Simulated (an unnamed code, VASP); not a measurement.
## Cross-check of HfCl4 between VASP and the unnamed code

Wanted: the spread between two codes on one cell, functional and k mesh. The two relaxations start from unlike cells of this crystal (the structure described is the unnamed code's start), so only their ends are compared.

Main program and level: unnamed code; plane waves, with VASP 6.6.1 beside it; LDA.

### Step 1. Set-up

Symmetry: P2/c, No. 13, monoclinic system. Conventional cell: a = 6.327 Å, b = 7.377 Å, c = 6.200 Å, α = 90.00°, β = 109.05°, γ = 90.00°. Nearest to Hf lie 6 Cl at 2.30 to 2.63 Å. Nearest to Cl lie 2 Hf at 2.48 to 2.63 Å. Nearest to Cl lie 1 Hf at 2.30 Å. Farther neighbours and most contacts between anions are not listed.

Coordinates:

```xyz
10
Lattice="6.3270 0.0000 0.0000 0.0000 7.3770 0.0000 -2.0236 0.0000 5.8605" Properties=species:S:1:pos:R:3 pbc="T T T"
Hf    2.6576    2.4888    1.4651
Hf    1.6458    4.8882    4.3953
Cl    1.7290    4.4727    0.0170
Cl    3.5862    4.4727    2.9132
Cl    2.5744    2.9043    5.8435
Cl    0.7172    2.9043    2.9472
Cl    1.4985    1.0143    0.1365
Cl    3.8166    1.0143    2.7937
Cl    2.8048    6.3627    5.7239
Cl    0.4867    6.3627    3.0668
```

### Step 2. VASP: relaxation of cell and atoms, LDA

The relaxed volume is the usual yardstick between codes: in a stiff, nearly cubic crystal its relative difference is about their pressure difference at one cell divided by the bulk modulus.

Lines of VASP's logs that name or quote its potential files are left out.

INCAR reads:

```
SYSTEM = HfCl4
PREC = Accurate
ENCUT = 500
EDIFF = 1E-07
NELM = 120
ISMEAR = 0
SIGMA = 0.02
LREAL = .FALSE.
ALGO = Normal
GGA = PW92
NBANDS = 48
LASPH = .TRUE.
LORBIT = 11
LWAVE = .FALSE.
LCHARG = .FALSE.
ISIF = 3
IBRION = 2
NSW = 80
EDIFFG = -0.005
GGA_COMPAT = .FALSE.
NELMIN = 4
EFERMI = MIDGAP
KPAR = 2
```

POSCAR reads:

```
HfCl4
1.0
    6.1100680056      0.0000000000      0.0019446589
    0.0000000000      7.1179572760      0.0000000000
   -1.9527458757      0.0000000000      5.7045668791
Hf Cl
2 8
Direct
    0.5000000927      0.3339678663      0.2500000427
    0.5000000927      0.6660321337      0.7500000427
    0.2668750066      0.6107634139      0.0051111583
    0.7331251787      0.6107634139      0.4948889270
    0.7331251787      0.3892365861      0.9948889271
    0.2668750066      0.3892365861      0.5051111583
    0.2391795025      0.1296280738      0.0131665008
    0.7608206829      0.1296280738      0.4868335846
    0.7608206829      0.8703719262      0.9868335846
    0.2391795025      0.8703719262      0.5131665008
```

KPOINTS reads:

```
Automatic mesh
0
Gamma
4 4 4
0 0 0
```

Potentials, in the order of the species: Hf_pv and Cl (LDA family, release 64).

On the command line:

```
$ mpirun -np 2 vasp_std
```

Numbers of over 12 decimals in the logs are rounded to 6 here.

Log:

```text
[banner, memory and clock lines left out]
running    2 mpi-ranks, on    1 nodes
 distrk:  each k-point on    1 cores,    2 groups
 distr:  one band on    1 cores,    1 groups

 POSCAR found type information on POSCAR HfCl
 POSCAR found :  2 types and      10 ions
|                                                                             |
|               ----> ADVICE to this user running VASP <----                  |
|                                                                             |
|     You enforced a specific xc type in the INCAR file but a different       |
|     [... a line on the potential file left out ...]
|     I HOPE YOU KNOW WHAT YOU ARE DOING!                                     |
|                                                                             |

 LDA part: xc-table for (Slater(with rela. corr.)+PW92), standard interpolation
 POSCAR, INCAR and KPOINTS ok, starting setup
 FFT: planning ... GRIDC
 FFT: planning ... GRID_SOFT
 FFT: planning ... GRID
 WAVECAR not read
 entering main loop
       N       E                     dE             d eps       ncg     rms          rms(c)
DAV:   1     0.522732396100E+03    0.52273E+03   -0.35758E+04  2920   0.136E+03
DAV:   2    -0.196918994712E+02   -0.54242E+03   -0.52680E+03  3800   0.303E+02
DAV:   3    -0.604927929491E+02   -0.40801E+02   -0.40500E+02  3360   0.807E+01
DAV:   4    -0.613127463652E+02   -0.81995E+00   -0.81841E+00  3664   0.135E+01
DAV:   5    -0.613291619021E+02   -0.16416E-01   -0.16409E-01  3552   0.194E+00    0.762E+01
DAV:   6    -0.578888770746E+02    0.34403E+01   -0.68313E+00  3336   0.104E+01    0.533E+01
DAV:   7    -0.577340728873E+02    0.15480E+00   -0.30878E+00  3504   0.750E+00    0.607E+00
DAV:   8    -0.576080826845E+02    0.12599E+00   -0.57252E-01  3160   0.338E+00    0.320E+00
DAV:   9    -0.576013957203E+02    0.66870E-02   -0.65802E-02  3304   0.106E+00    0.136E+00
DAV:  10    -0.576009524018E+02    0.44332E-03   -0.10338E-02  3424   0.390E-01    0.983E-01
DAV:  11    -0.576009292030E+02    0.23199E-04   -0.51910E-04  3528   0.103E-01    0.890E-02
DAV:  12    -0.576009164573E+02    0.12746E-04   -0.76126E-05  3240   0.377E-02    0.722E-02
DAV:  13    -0.576009100039E+02    0.64535E-05   -0.28950E-05  3384   0.223E-02    0.200E-02
DAV:  14    -0.576009098502E+02    0.15363E-06   -0.37536E-06  3400   0.819E-03    0.197E-02
DAV:  15    -0.576009095456E+02    0.30461E-06   -0.25607E-06  3336   0.693E-03    0.616E-03
DAV:  16    -0.576009095459E+02   -0.23738E-09   -0.34131E-07  2896   0.233E-03
   1 F= -.57600910E+02 E0= -.57600910E+02  d E =-.576009E+02
[...]
2 F= -.57600912E+02 E0= -.57600912E+02  d E =-.198511E-05
[...]
3 F= -.57600921E+02 E0= -.57600921E+02  d E =-.114098E-04
 curvature:  -0.27 expect dE=-0.319E-05 dE for cont linesearch -0.165E-09
 trial: gam= 0.26447 g(F)=  0.101E-04 g(S)=  0.180E-05 ort = 0.165E-06 (trialstep = 0.903E+00)
 search vector abs. value=  0.151E-04
 bond charge predicted
       N       E                     dE             d eps       ncg     rms          rms(c)
DAV:   1    -0.576009434577E+02   -0.22466E-04   -0.12476E-03  2928   0.140E-01    0.380E-02
DAV:   2    -0.576009341874E+02    0.92703E-05   -0.66879E-05  3168   0.351E-02    0.196E-02
DAV:   3    -0.576009315131E+02    0.26743E-05   -0.25580E-06  3304   0.734E-03    0.125E-02
DAV:   4    -0.576009302474E+02    0.12657E-05   -0.25962E-06  3336   0.652E-03    0.465E-03
DAV:   5    -0.576009301808E+02    0.66639E-07   -0.16906E-07  2048   0.200E-03
   4 F= -.57600930E+02 E0= -.57600930E+02  d E =-.922512E-05
 ZBRENT: can't locate minimum, use default step
 trial-energy change:   -0.000009  1 .order   -0.000010   -0.000011   -0.000009
 step:   3.6138(harm=  5.1147)  dis= 0.00074  next Energy=   -57.600951 (dE=-0.305E-04)
 reached required accuracy - stopping structural energy minimisation
```

Parts of OUTCAR (step 2):

```text
ion  position               nearest neighbor table
   1  0.500  0.334  0.250-   8 2.29   7 2.29   5 2.44   6 2.44   4 2.59   3 2.59   2 3.83   2 3.83

  LATTYP: Found a simple monoclinic cell.
 ALAT       =     6.0295356151
 B/A-ratio  =     1.1805150065
 C/A-ratio  =     1.0133563686
 COS(beta)  =    -0.3235622612

 Subroutine GETGRP returns: Found  4 space group operations
 (whereof  2 operations were pure point group operations)

The static configuration has the point symmetry S_2 .
 The point group associated with its full space group is C_2h.

 Found     30 irreducible k-points:

   k-points           NKPTS =     30   k-points in BZ     NKDIM =     30   number of bands    NBANDS=     48

   dimension x,y,z NGX =    48 NGY =   54 NGZ =   48
   dimension x,y,z NGXF=    96 NGYF=  108 NGZF=   96

   ENCUT  =  500.0 eV  36.75 Ry    6.06 a.u.  11.14 12.98 10.99*2*pi/ulx,y,z

   NELECT =      76.0000    total number of electrons

 k-points in reciprocal lattice and weights: Automatic mesh
   0.00000000  0.00000000  0.00000000       0.016
   0.25000000  0.00000000 -0.00000000       0.031
   0.50000000  0.00000000 -0.00000000       0.016
   0.00000000  0.25000000  0.00000000       0.031
   0.25000000  0.25000000 -0.00000000       0.062
   0.50000000  0.25000000 -0.00000000       0.031
   0.00000000  0.50000000  0.00000000       0.016
   0.25000000  0.50000000 -0.00000000       0.031
   0.50000000  0.50000000 -0.00000000       0.016
[...]
0.25000000  0.50000000  0.50000000       0.031
   0.50000000  0.50000000  0.50000000       0.016

 average (electrostatic) potential at core
       1 -41.4508       2 -41.4508       3 -97.8208       4 -97.8208       5 -97.8208
       6 -97.8208       7 -97.1359       8 -97.1359       9 -97.1359      10 -97.1359

 E-fermi :   2.0335

 k-point     1 :       0.0000    0.0000    0.0000
  band No.  band energies     occupation
    ...
     34      -0.2457      2.00000
     35      -0.1525      2.00000
     36      -0.1373      2.00000
     37       0.1180      2.00000
     38       0.1873      2.00000
     39       3.9285      0.00000
     40       4.2039      0.00000
     41       4.5084      0.00000
     42       4.5734      0.00000
     43       4.6349      0.00000
    ...

 k-point     2 :       0.2500    0.0000   -0.0000
  band No.  band energies     occupation
    ...
     34      -0.3157      2.00000
     35      -0.2465      2.00000
     36      -0.2367      2.00000
     37       0.0147      2.00000
     38       0.0280      2.00000
     39       4.1189      0.00000
     40       4.2129      0.00000
     41       4.4356      0.00000
     42       4.4432      0.00000
     43       4.5337      0.00000
    ...

 k-point     3 :       0.5000    0.0000   -0.0000
  band No.  band energies     occupation
    ...
     34      -0.3303      2.00000
     35      -0.2312      2.00000
     36      -0.1995      2.00000
     37      -0.1637      2.00000
     38      -0.1508      2.00000
     39       4.2339      0.00000
     40       4.2373      0.00000
     41       4.3243      0.00000
     42       4.3599      0.00000
     43       4.4859      0.00000
    ...

  Total       -0.0056821      0.0042980     -0.0107066      0.0000000      0.0000000     -0.0121528
  in kB       -0.0367099      0.0277672     -0.0691708      0.0000000      0.0000000     -0.0785142
  external PRESSURE =      -0.0260378 kB  Pullay stress =       0.0000000 kB

  energy-cutoff  :      500.00
  volume of cell :      247.99
      direct lattice vectors                 reciprocal lattice vectors
     6.108877092  0.000000000  0.001166516     0.163685502  0.000000000  0.056053833
     0.000000000  7.117414583  0.000000000     0.000000000  0.140500457  0.000000000
    -1.953091345  0.000000000  5.703316223    -0.000033479  0.000000000  0.175325122

 POSITION                                       TOTAL-FORCE (eV/Angst)
 -----------------------------------------------------------------------------------
      2.56617      2.37696      1.42641        -0.000000     -0.000666      0.000000
      1.58962      4.74045      4.27807        -0.000000      0.000666      0.000000
      1.62028      4.34712      0.02952        -0.002445      0.001492      0.000181
      3.51205      4.34712      2.82331         0.002445      0.001492     -0.000181
      2.53550      2.77030      5.67497         0.002445     -0.001492     -0.000181
      0.64374      2.77030      2.88117        -0.002445     -0.001492      0.000181
      1.43540      0.92246      0.07520        -0.001173     -0.002716     -0.003493
      3.69694      0.92246      2.77762         0.001173     -0.002716      0.003493
      2.72039      6.19496      5.62928         0.001173      0.002716      0.003493
      0.45885      6.19496      2.92686        -0.001173      0.002716     -0.003493
 -----------------------------------------------------------------------------------
    total drift:                               -0.002005     -0.000128     -0.000987

  FREE ENERGIE OF THE ION-ELECTRON SYSTEM (eV)
  ---------------------------------------------------
  free  energy   TOTEN  =       -57.6009301808 eV

  energy  without entropy=      -57.6009301808  energy(sigma->0) =      -57.60093018

 reached required accuracy - stopping structural energy minimisation

 total charge
# of ion       s       p       d       tot
------------------------------------------
    1        0.331   6.564   1.526   8.422
    2        0.331   6.564   1.526   8.422
    3        1.599   3.533   0.000   5.132
    4        1.599   3.533   0.000   5.132
    5        1.599   3.533   0.000   5.132
    6        1.599   3.533   0.000   5.132
    7        1.605   3.514   0.000   5.119
    8        1.605   3.514   0.000   5.119
    9        1.605   3.514   0.000   5.119
   10        1.605   3.514   0.000   5.119
--------------------------------------------------
tot         13.478  41.317   3.053  57.847

[... 3 further parts left out ...]
```

CONTCAR:

```
HfCl4
   1.00000000000000
     6.1088770920118387    0.0000000000000000    0.0011665163257114
     0.0000000000000000    7.1174145830729501    0.0000000000000000
    -1.9530913446286087    0.0000000000000000    5.7033162230470760
  Hf              Cl
     2     8
Direct
     0.5000000926999988    0.3339646054628740    0.2500000427000018
     0.5000000926999988    0.6660353945371260    0.7500000427000018
     0.2668716757552301    0.6107720953744288    0.0051207880571321
     0.7331285095447727    0.6107720953744288    0.4948792972428626
     0.7331285095447727    0.3892279046255712    0.9948792973428643
     0.2668716757552301    0.3892279046255712    0.5051207880571321
     0.2391691318554459    0.1296057432669297    0.0131368668296361
     0.7608310535445517    0.1296057432669297    0.4868632185703604
     0.7608310535445517    0.8703942567330702    0.9868632185703604
     0.2391691318554459    0.8703942567330702    0.5131368668296360
```

(Part 1 of 2 ends here.)

[Lines on the potential files, build, host, timing and source positions are cut from VASP's logs without a mark.]

[Logs are printed without paths, hosts, clocks, repeated set-up lines and the standing remarks that a program may print on its own settings, such as how far it seeks lower states.]

[Hosts, paths, dates, database ids (printed as entryN), source tags and the programs' standing remarks are cut or masked in the printed files.]

[VASP runs that did not converge can be left out without a line of their own.]
